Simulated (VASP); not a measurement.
# Th2TeN2 (I4/mmm) in VASP: single point with LDA

Aim: the single point of Th2TeN2 with LDA.

Program: VASP 6.6.1. These are calculated values, not measurements. Logs are shortened: lines on timing, memory, paths and dates and some standing lists are left out, and cuts for length are marked.

### Step 1. The cell of the first run

The structure is tetragonal, space group I4/mmm (No. 139). Conventional cell: a = 4.094 Å, b = 4.094 Å, c = 13.014 Å, α = 90.00°, β = 90.00°, γ = 90.00°. Within 3.1 Å of Th (site symmetry 4mm) lie 4 N at 2.34 Å. Within 4.7 Å of Te (site symmetry 4/mmm) lie 10 Th at 3.59 to 4.38 Å and 8 N at 3.84 Å and 4 Te at 4.09 Å. N (site symmetry -4m2) has 4 Th at 2.34 Å and 4 N at 2.89 Å within 3.1 Å.

### Step 2. Single point, LDA

INCAR

```
PREC     = Accurate       # precision mode
ENCUT    = 520            # plane-wave cutoff, eV
EDIFF    = 1E-7           # SCF threshold, eV
ISMEAR   = -1             # smearing method
SIGMA    = 0.02           # smearing width, eV
LREAL    = False          # projectors in reciprocal space
LASPH    = True           # aspherical terms in the spheres
NELM     = 100            # most SCF steps
ALGO     = Normal         # electronic algorithm
ISIF     = 2              # what is computed and relaxed
LWAVE    = False          # write WAVECAR
LCHARG   = False          # write CHGCAR
NBANDS   = 28             # bands
```

KPOINTS

```
Automatic mesh
0
Gamma
  6 6 6
```

POSCAR

```
Th2TeN2
1.0
   -2.0469500000      2.0469500000      6.5070000000
    2.0469500000     -2.0469500000      6.5070000000
    2.0469500000      2.0469500000     -6.5070000000
Th Te N
2 1 2
Direct
    0.3363348394      0.3363348394      0.0000000000
    0.6636651606      0.6636651606      0.0000000000
    0.0000000000      0.0000000000      0.0000000000
    0.2500000000      0.7500000000      0.5000000000
    0.7500000000      0.2500000000      0.5000000000
```

Potentials or basis: VASP PAW LDA potentials, release 64 (Th, Te, N).

Run with:

```
cat potpaw_LDA.64/Th/POTCAR potpaw_LDA.64/Te/POTCAR potpaw_LDA.64/N/POTCAR > POTCAR
mpirun -np 1 vasp_std > vasp.out
```

OUTCAR:

```text
PREC = Accurate
   ENCUT = 520
   EDIFF = 1E-7
   ISMEAR = -1
   LREAL = False
   LASPH = True
   NELM = 100
   ISIF = 2

 ion  position               nearest neighbor table
   1  0.336  0.336  0.000-   4 2.34   5 2.34   4 2.34   5 2.34   3 3.59   3 3.59   3 3.59   3 3.59
                             2 3.66   2 3.66   2 3.66   2 3.66
   2  0.664  0.664  0.000-   4 2.34   5 2.34   4 2.34   5 2.34   3 3.59   3 3.59   3 3.59   3 3.59
                             1 3.66   1 3.66   1 3.66   1 3.66
   3  0.000  0.000  0.000-   2 3.59   2 3.59   2 3.59   1 3.59   1 3.59   1 3.59   2 3.59   1 3.59

   4  0.250  0.750  0.500-   1 2.34   2 2.34   1 2.34   2 2.34
   5  0.750  0.250  0.500-   1 2.34   2 2.34   1 2.34   2 2.34

  LATTYP: Found a body centered tetragonal cell.
 ALAT       =     4.0939000000
 C/A-ratio  =     3.1788758885

  Lattice vectors:

 A1 = (  -2.0469500000,   2.0469500000,   6.5070000000)
 A2 = (   2.0469500000,  -2.0469500000,   6.5070000000)
 A3 = (   2.0469500000,   2.0469500000,  -6.5070000000)

Analysis of symmetry for initial positions (statically):
=====================================================================
 Subroutine PRICEL returns:
 Original cell was already a primitive cell.

 Routine SETGRP: Setting up the symmetry group for a
 body centered tetragonal supercell.

 Subroutine GETGRP returns: Found 16 space group operations
 (whereof 16 operations were pure point group operations)
 out of a pool of 16 trial point group operations.

The static configuration has the point symmetry D_4h.

Analysis of symmetry for dynamics (positions and initial velocities):
=====================================================================
 Subroutine PRICEL returns:
 Original cell was already a primitive cell.

 Routine SETGRP: Setting up the symmetry group for a
 body centered tetragonal supercell.

 Subroutine GETGRP returns: Found 16 space group operations
 (whereof 16 operations were pure point group operations)
 out of a pool of 16 trial point group operations.

The dynamic configuration has the point symmetry D_4h.

 Subroutine INISYM returns: Found 16 space group operations
 (whereof 16 operations are pure point group operations),
 and found     1 'primitive' translations

----------------------------------------------------------------------------------------

                                     Primitive cell

  volume of cell :     109.0574

  direct lattice vectors                    reciprocal lattice vectors
    -2.046950000  2.046950000  6.507000000     0.000000000  0.244265859  0.076840326
     2.046950000 -2.046950000  6.507000000     0.244265859  0.000000000  0.076840326
     2.046950000  2.046950000 -6.507000000     0.244265859  0.244265859  0.000000000

  length of vectors
     7.121871777  7.121871777  7.121871777     0.256066877  0.256066877  0.345444091

  position of ions in fractional coordinates (direct lattice)
     0.336334839  0.336334839  0.000000000
     0.663665161  0.663665161  0.000000000
     0.000000000  0.000000000  0.000000000
     0.250000000  0.750000000  0.500000000
     0.750000000  0.250000000  0.500000000

  ion indices of the primitive-cell ions
   primitive index   ion index
                 1           1
                 2           2
                 3           3
                 4           4
                 5           5

----------------------------------------------------------------------------------------

 KPOINTS: Automatic mesh

Automatic generation of k-mesh.
 Grid dimensions read from file:
 generate k-points for:    6    6    6

 Generating k-lattice:

  Cartesian coordinates                     Fractional coordinates (reciprocal lattice)
     0.000000000  0.040710976  0.012806721     0.166666667  0.000000000 -0.000000000
     0.040710976  0.000000000  0.012806721     0.000000000  0.166666667 -0.000000000
     0.040710976  0.040710976  0.000000000     0.000000000  0.000000000  0.166666667

  Length of vectors
     0.042677813  0.042677813  0.057574015

  Shift w.r.t. Gamma in fractional coordinates (k-lattice)
     0.000000000  0.000000000  0.000000000

 Subroutine IBZKPT returns following result:
 ===========================================

 Found     30 irreducible k-points:

 Following reciprocal coordinates:
            Coordinates               Weight
  0.000000  0.000000  0.000000      1.000000
  0.166667  0.000000  0.000000      8.000000
  0.333333 -0.000000  0.000000      8.000000
  0.500000  0.000000  0.000000      4.000000
  0.166667  0.166667  0.000000      8.000000
  0.333333  0.166667  0.000000     16.000000
[... 16 lines left out ...]
 -0.333333 -0.333333  0.166667      8.000000
 -0.166667 -0.333333  0.166667      8.000000
 [... further k-points ...]
   k-points           NKPTS =     30   k-points in BZ     NKDIM =     30   number of bands    NBANDS=     28
   number of dos      NEDOS =    301   number of ions     NIONS =      5
   total plane-waves  NPLWV = 157464
   dimension x,y,z NGX =    54 NGY =   54 NGZ =   54
   dimension x,y,z NGXF=   108 NGYF=  108 NGZF=  108
   ions per type =               2   1   2
   NGX,Y,Z   is equivalent  to a cutoff of  12.61, 12.61, 12.61 a.u.
   NGXF,Y,Z  is equivalent  to a cutoff of  25.21, 25.21, 25.21 a.u.
 SYSTEM =  unknown system
   PREC   = accura    normal or accurate (medium, high low for compatibility)
   ISTART =      0    job   : 0-new  1-cont  2-samecut
   ICHARG =      2    charge: 1-file 2-atom 10-const
   ISPIN  =      1    spin polarized calculation?
   LNONCOLLINEAR =      F non collinear calculations
   LSORBIT =      F    spin-orbit coupling
   LASPH  =      T    aspherical Exc in radial PAW
   ENCUT  =  520.0 eV  38.22 Ry    6.18 a.u.  13.24 13.24 13.24*2*pi/ulx,y,z
   NELM   =    100;   NELMIN=  2; NELMDL= -5     # of ELM steps
   EDIFF  = 0.1E-06   stopping-criterion for ELM
   LREAL  =      F    real-space projection
   EDIFFG = 0.1E-05   stopping-criterion for IOM
   NSW    =      0    number of steps for IOM
   IBRION =     -1    ionic relax: 0-MD 1-quasi-New 2-CG
   NFREE  =      0    steps in history (QN), initial steepest desc. (CG)
   ISIF   =      2    stress and relaxation
   ISYM   =      2    0-nonsym 1-usesym 2-fastsym
   POTIM  = 0.5000    time-step for ionic-motion
   TEBEG  =    0.0;   TEEND  =   0.0 temperature during run
   PSTRESS=    0.0 pullay stress
   NELECT =      40.0000    total number of electrons
   NUPDOWN=      -1.0000    fix difference up-down
   EMIN   =  10.00;   EMAX   =-10.00  energy-range for DOS
   EFERMI =   0.00;   METHOD = LEGACY
   ISMEAR =    -1;   SIGMA  =   0.02  broadening in eV -4-tet -1-fermi 0-gaus
   EFERMI_NEDOS =   21; number of points for ismear=-14 and -15
   IALGO  =     38    algorithm
   IMIX   =      4    mixing-type and parameters
     AMIX     =   0.40;   BMIX     =  1.00
     AMIX_MAG =   1.60;   BMIX_MAG =  1.00
  volume/ion in A,a.u.               =      21.81       147.19
  Fermi-wavevector in a.u.,A,eV,Ry     =   1.171862  2.214498 18.684338  1.373260
  Thomas-Fermi vector in A             =   2.308299
   LORBIT       =      0    0 simple, 1 ext, 2 COOP (PROOUT), +10 PAW based schemes
   GGA     = CA    functional components
   LHFCALC =     F    Hartree Fock is set to
   AEXX    =    0.0000 exact exchange contribution
   IVDW    =     0    specifies the selected vdW correction
   LEPSILON=     F    determine dielectric tensor
   LRPA    =     F    only Hartree local field effects (RPA)
 non-spin polarized calculation
  energy-cutoff  :      520.00
  volume of cell :      109.06
 maximum number of plane-waves:      2953
 NGX is ok and might be reduce to    54
   NGX = 27   NGY = 27   NGZ = 27

 number of electron      39.9999999 magnetization

 Free energy of the ion-electron system (eV)
  ---------------------------------------------------
  ext. energy  EPLUGINS =         0.00000000
  ---------------------------------------------------
  free energy    TOTEN  =       -47.85560581 eV

  energy without entropy =      -47.85560581  energy(sigma->0) =      -47.85560581

 E-fermi :   6.6874     XC(G=0): -10.7341

 val. band max:        6.1598546015   @ k =   0.0000   0.0000   0.0000
 cond. band min:       7.7219072430   @ k =   0.0000   0.0000   0.0000
 fundamental gap:      1.5620526414
 Fermi energy:         6.6873880676

 k-point     1 :       0.0000    0.0000    0.0000
  band No.  band energies     occupation
      1     -31.9323      2.00000
      2     -31.7736      2.00000
      3     -11.6072      2.00000
      4     -10.3852      2.00000
      5     -10.3852      2.00000
      6      -9.7145      2.00000
[... 20 lines left out ...]
     27       9.6807      0.00000
     28       9.8584      0.00000

 k-point     2 :       0.1667    0.0000    0.0000
  band No.  band energies     occupation
      1     -31.9165      2.00000
      2     -31.7789      2.00000
      3     -11.6407      2.00000
      4     -10.7969      2.00000
      5     -10.3278      2.00000
      6      -9.8315      2.00000
[... 20 lines left out ...]
     27       9.4538      0.00000
     28       9.6101      0.00000

 k-point     3 :       0.3333   -0.0000    0.0000
  band No.  band energies     occupation
      1     -31.8771      2.00000
      2     -31.7973      2.00000
      3     -11.7477      2.00000
      4     -11.4169      2.00000
      5     -10.1755      2.00000
      6      -9.9532      2.00000
[... 20 lines left out ...]
     27       9.4440      0.00000
     28       9.6093      0.00000

 k-point     4 :       0.5000    0.0000    0.0000
  band No.  band energies     occupation
      1     -31.8342      2.00000
      2     -31.8297      2.00000
      3     -11.7526      2.00000
      4     -11.7441      2.00000
      5      -9.9881      2.00000
      6      -9.9756      2.00000
[... 20 lines left out ...]
     27       9.6614      0.00000
     28       9.8208      0.00000

 k-point     5 :       0.1667    0.1667    0.0000
  band No.  band energies     occupation
      1     -31.9016      2.00000
      2     -31.7833      2.00000
      3     -11.6717      2.00000
      4     -10.9674      2.00000
      5     -10.5019      2.00000
      6      -9.9323      2.00000
[... 20 lines left out ...]
     27       9.7027      0.00000
     28       9.8035      0.00000

 k-point     6 :       0.3333    0.1667    0.0000
  band No.  band energies     occupation
      1     -31.8655      2.00000
      2     -31.7983      2.00000
      3     -11.7845      2.00000
      4     -11.4956      2.00000
      5     -10.4090      2.00000
      6     -10.0367      2.00000
[... 463 lines left out ...]
      5     -10.4372      2.00000
      6      -9.9862      2.00000
[... 20 lines left out ...]
     27       9.7080      0.00000
     28       9.7703      0.00000

 k-point    22 :      -0.1667    0.5000    0.1667
  band No.  band energies     occupation
      1     -31.8748      2.00000
      2     -31.7996      2.00000
      3     -11.7204      2.00000
      4     -11.4410      2.00000
      5     -10.1820      2.00000
      6      -9.9008      2.00000
[... 20 lines left out ...]
     27       9.6546      0.00000
     28       9.7495      0.00000

 k-point    23 :      -0.3333   -0.3333    0.1667
  band No.  band energies     occupation
      1     -31.8994      2.00000
      2     -31.7857      2.00000
      3     -11.6373      2.00000
      4     -10.9743      2.00000
      5     -10.5426      2.00000
      6      -9.8858      2.00000
[... 20 lines left out ...]
     27       9.7445      0.00000
     28       9.8131      0.00000

 k-point    24 :      -0.1667   -0.3333    0.1667
  band No.  band energies     occupation
      1     -31.9146      2.00000
      2     -31.7809      2.00000
      3     -11.6043      2.00000
      4     -10.8149      2.00000
      5     -10.3341      2.00000
      6      -9.8300      2.00000
[... 20 lines left out ...]
     27       9.6140      0.00000
     28       9.8148      0.00000

 [... further k-points ...]
[... 5 lines left out ...]
  --------------------------------------------------------------------------------------
  -------------------------------------------------------------------------------------
  Total       -2.5831695     -2.5831695     -1.8313151      0.0000000      0.0000000      0.0000000
  in kB      -37.9496887    -37.9496887    -26.9040952      0.0000000      0.0000000      0.0000000
  external PRESSURE =     -34.2678242 kB  Pullay stress =       0.0000000 kB

 VOLUME and BASIS-vectors are now :
 -----------------------------------------------------------------------------
  energy-cutoff  :      520.00
  volume of cell :      109.06
      direct lattice vectors                 reciprocal lattice vectors
    -2.046950000  2.046950000  6.507000000     0.000000000  0.244265859  0.076840326
     2.046950000 -2.046950000  6.507000000     0.244265859  0.000000000  0.076840326
     2.046950000  2.046950000 -6.507000000     0.244265859  0.244265859  0.000000000

 POSITION                                       TOTAL-FORCE (eV/Angst)
 -----------------------------------------------------------------------------------
      0.00000      0.00000      4.37706         0.000000      0.000000      0.083960
      0.00000      0.00000      8.63694        -0.000000     -0.000000     -0.083960
      0.00000      0.00000      0.00000         0.000000      0.000000      0.000000
      2.04695      0.00000      3.25350         0.000000      0.000000      0.000000
      0.00000      2.04695      3.25350         0.000000      0.000000      0.000000
 -----------------------------------------------------------------------------------
    total drift:                               -0.000000      0.000000      0.000000

  FREE ENERGIE OF THE ION-ELECTRON SYSTEM (eV)
  ---------------------------------------------------
  free  energy   TOTEN  =       -47.8556058139 eV

  energy  without entropy=      -47.8556058139  energy(sigma->0) =      -47.85560581
```

It took 3.3 min on 1 thread of Intel Xeon Platinum 8488C (Sapphire Rapids), shared host; peak memory 0.37 GiB.

What came out:

```
Free energy            : -47.8556 eV
Pressure               : -3.4 GPa
Largest force          : 0.084 eV/Å
Band gap on the k mesh : 1.56 eV
```

Forces in eV/Å, atoms in the order of the input:
```
Th   0.000  0.000  0.084
Th   0.000  0.000 -0.084
Te   0.000  0.000  0.000
N    0.000  0.000  0.000
N    0.000  0.000  0.000
```

Stress tensor (GPa, compression positive):
```
-3.79  0.00  0.00
 0.00 -3.79  0.00
 0.00  0.00 -2.69
```

Caveat: the cell stands under tension; spin-orbit coupling is left out, which moves the levels of the heavy elements.
